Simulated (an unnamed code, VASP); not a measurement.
# Rb3BiO3 (P2_13) in two plane-wave programs, part 3 of 3

Wanted: the spread between two codes on one cell, functional and k mesh. Of the first pair: The structure shown is the start of the unnamed-code relaxation below; VASP solves that cell, so the two are compared at the walk's first step.

VASP 6.6.1 and the unnamed code.

So far. Step 3 (VASP: single point, PBEsol, start cell, pair 1): The run ends at a pressure of -0.66 GPa, with forces up to 0.25 eV/Å.

### 6. VASP: single point, PBEsol, relaxed cell, pair 2

Level of this step: PBEsol; plane waves and PAW (Rb_sv, Bi_d, O) (VASP).

The same cell, functional, mesh and smearing now go to VASP, with its own data sets.

File INCAR:

```
SYSTEM = Rb3BiO3
PREC = Accurate
ENCUT = 600
EDIFF = 1E-06
NELM = 120
ISMEAR = -1
SIGMA = 0.01
LREAL = .FALSE.
ALGO = Normal
GGA = PS
NBANDS = 140
LORBIT = 11
LWAVE = .FALSE.
LCHARG = .FALSE.
ISIF = 2
LASPH = .TRUE.
GGA_COMPAT = .FALSE.
EFERMI = MIDGAP
KPAR = 4
```

File POSCAR:

```
Rb3BiO3
1.0
    8.7499228551      0.0000000000      0.0000000000
    0.0000000000      8.7499228551      0.0000000000
    0.0000000000      0.0000000000      8.7499228551
Rb Bi O
12 4 12
Direct
    0.2852931084      0.2852931084      0.2852931084
    0.2147068916      0.7147068916      0.7852931084
    0.7852931084      0.2147068916      0.7147068916
    0.7147068916      0.7852931084      0.2147068916
    0.7100020075      0.2100020075      0.2899979925
    0.7899979925      0.7899979925      0.7899979925
    0.9779718805      0.5220281195      0.4779718805
    0.5220281195      0.4779718805      0.9779718805
    0.4779718805      0.9779718805      0.5220281195
    0.0220281195      0.0220281195      0.0220281195
    0.2100020075      0.2899979925      0.7100020075
    0.2899979925      0.7100020075      0.2100020075
    0.4843087939      0.0156912061      0.9843087939
    0.0156912061      0.9843087939      0.4843087939
    0.9843087939      0.4843087939      0.0156912061
    0.5156912061      0.5156912061      0.5156912061
    0.4396508284      0.0043428325      0.2158138816
    0.9396508284      0.4956571675      0.7841861184
    0.5603491716      0.5043428325      0.2841861184
    0.4956571675      0.7841861184      0.9396508284
    0.0043428325      0.2158138816      0.4396508284
    0.2158138816      0.4396508284      0.0043428325
    0.5043428325      0.2841861184      0.5603491716
    0.9956571675      0.7158138816      0.0603491716
    0.7158138816      0.0603491716      0.9956571675
    0.0603491716      0.9956571675      0.7158138816
    0.2841861184      0.5603491716      0.5043428325
    0.7841861184      0.9396508284      0.4956571675
```

File KPOINTS:

```
Automatic mesh
0
Gamma
3 3 3
0 0 0
```

PAW data sets: Rb_sv, Bi_d and O (PBE family, release 64).

Started as:

```
> mpirun -np 4 vasp_std
```

Log:

```text
[banner, memory and clock lines left out]
running    4 mpi-ranks, on    1 nodes
[...]
[... a notice as in an earlier step ...]

 [... a notice as in an earlier step ...]

 LDA part: xc-table for (Slater+PW92), standard interpolation
 POSCAR, INCAR and KPOINTS ok, starting setup
[...]
entering main loop
       N       E                     dE             d eps       ncg     rms          rms(c)
DAV:   1     0.252576788232E+04    0.25258E+04   -0.12406E+05  1120   0.187E+03
DAV:   2     0.229134267477E+03   -0.22966E+04   -0.21966E+04  1256   0.451E+02
DAV:   3    -0.140204613394E+03   -0.36934E+03   -0.36404E+03  1408   0.194E+02
DAV:   4    -0.163054422188E+03   -0.22850E+02   -0.22648E+02  1448   0.487E+01
[...]
DAV:  14    -0.130123765817E+03   -0.14584E-04   -0.15004E-04  1608   0.414E-02    0.208E-02
DAV:  15    -0.130123764132E+03    0.16844E-05   -0.42599E-05  1440   0.216E-02    0.418E-03
DAV:  16    -0.130123763876E+03    0.25607E-06   -0.32680E-06   944   0.616E-03
   1 F= -.13012376E+03 E0= -.13012376E+03  d E =0.000000E+00
```

Parts of OUTCAR (step 6):

```text
  Total        0.3133685      0.3133685      0.3133685     -0.0000000      0.0000000      0.0000000
  in kB        0.7494681      0.7494681      0.7494681     -0.0000000      0.0000000      0.0000000
  external PRESSURE =       0.7494681 kB  Pullay stress =       0.0000000 kB

 POSITION                                       TOTAL-FORCE (eV/Angst)
 -----------------------------------------------------------------------------------
      2.49629      2.49629      2.49629        -0.004167     -0.004167     -0.004167
      1.87867      6.25363      6.87125         0.004167      0.004167     -0.004167
      6.87125      1.87867      6.25363        -0.004167      0.004167      0.004167
      6.25363      6.87125      1.87867         0.004167     -0.004167      0.004167
      6.21246      1.83750      2.53746         0.007021      0.007021     -0.007021
      6.91242      6.91242      6.91242        -0.007021     -0.007021     -0.007021
      8.55718      4.56771      4.18222        -0.013997      0.013997     -0.013997
      4.56771      4.18222      8.55718         0.013997     -0.013997     -0.013997
      4.18222      8.55718      4.56771        -0.013997     -0.013997      0.013997
      0.19274      0.19274      0.19274         0.013997      0.013997      0.013997
      1.83750      2.53746      6.21246         0.007021     -0.007021      0.007021
      2.53746      6.21246      1.83750        -0.007021      0.007021      0.007021
      4.23766      0.13730      8.61263        -0.058739      0.058739     -0.058739
      0.13730      8.61263      4.23766         0.058739     -0.058739     -0.058739
[...]
-----------------------------------------------------------------------------------
    total drift:                               -0.000000     -0.000000     -0.000000

  FREE ENERGIE OF THE ION-ELECTRON SYSTEM (eV)
  ---------------------------------------------------
  free  energy   TOTEN  =      -130.1237638761 eV

  energy  without entropy=     -130.1237638761  energy(sigma->0) =     -130.12376388

[... 1 part as in an earlier step ...]

[... 2 further parts left out ...]
[key lines of the parts left out:]
E-fermi :   2.5934
```

The run ends at a pressure of 0.07 GPa, with forces up to 0.10 eV/Å.

### 7. Differences

What differs besides the data sets and the points named for the pairs above, as far as they apply: the cutoff is 420 eV in the unnamed code and 600 eV in VASP; the unnamed code's pressure holds a Pulay correction, VASP's none. Total energies have different zeros and are not compared.

Compared:

| quantity | unnamed code | VASP | difference |
| --- | --- | --- | --- |
| pressure (GPa) | -0.05 | 0.07 | -0.12 |
| gap on the k mesh (eV) | 3.293 | 3.291 | +0.003 |

Forces on 7 of the 28 atoms, those with the largest forces and the largest differences (eV/Å; atoms numbered as in POSCAR):

| atom | unnamed code x, y, z | VASP x, y, z |
| --- | --- | --- |
| Bi13 | -0.001, 0.001, -0.001 | -0.059, 0.059, -0.059 |
| Bi14 | 0.001, -0.001, -0.001 | 0.059, -0.059, -0.059 |
| Bi15 | -0.001, -0.001, 0.001 | -0.059, -0.059, 0.059 |
| Bi16 | 0.001, 0.001, 0.001 | 0.059, 0.059, 0.059 |
| O26 | -0.006, 0.001, 0.004 | 0.004, 0.005, 0.052 |
| O27 | -0.004, -0.006, -0.001 | -0.052, 0.004, -0.005 |
| O28 | -0.004, 0.006, 0.001 | -0.052, -0.004, 0.005 |

The forces differ by 29 meV/Å r.m.s., where the r.m.s. force is 0.004 eV/Å in the unnamed code and 0.030 eV/Å in VASP: the atoms lie near their places of rest in the unnamed code, so a percentage would say little (all taken over all components). A gap on the mesh is an upper bound, since the band edges may lie between its points; neither run holds spin-orbit coupling, which can move the band edges of a compound of Bi.

### 8. Summary of results

```yaml
r_m_s_force_difference_single_point_pbesol_start_cell_pair_1: 29 meV/Å
r_m_s_force_difference_single_point_pbesol_relaxed_cell_pair_2: 29 meV/Å
```

In words: The r.m.s. force difference is 29 meV/Å (single point, PBEsol, start cell, pair 1), beyond the 12 meV/Å picked in this series as the mark of a large difference. What causes the difference of the single point, PBEsol, start cell, pair 1 pair stays open here. What causes the difference of the single point, PBEsol, relaxed cell, pair 2 pair stays open here. Such differences can come from data sets, numerical settings and the points named under the comparisons, not from the functional's error against experiment.

[Lines on the potential files, build, host, timing and source positions are cut from VASP's logs without a mark.]

[Logs are printed without paths, hosts, clocks, repeated set-up lines and the standing remarks that a program may print on its own settings, such as how far it seeks lower states.]

[Hosts, paths, dates, database ids (printed as entryN), source tags and the programs' standing remarks are cut or masked in the printed files.]

[VASP runs that did not converge can be left out without a line of their own.]
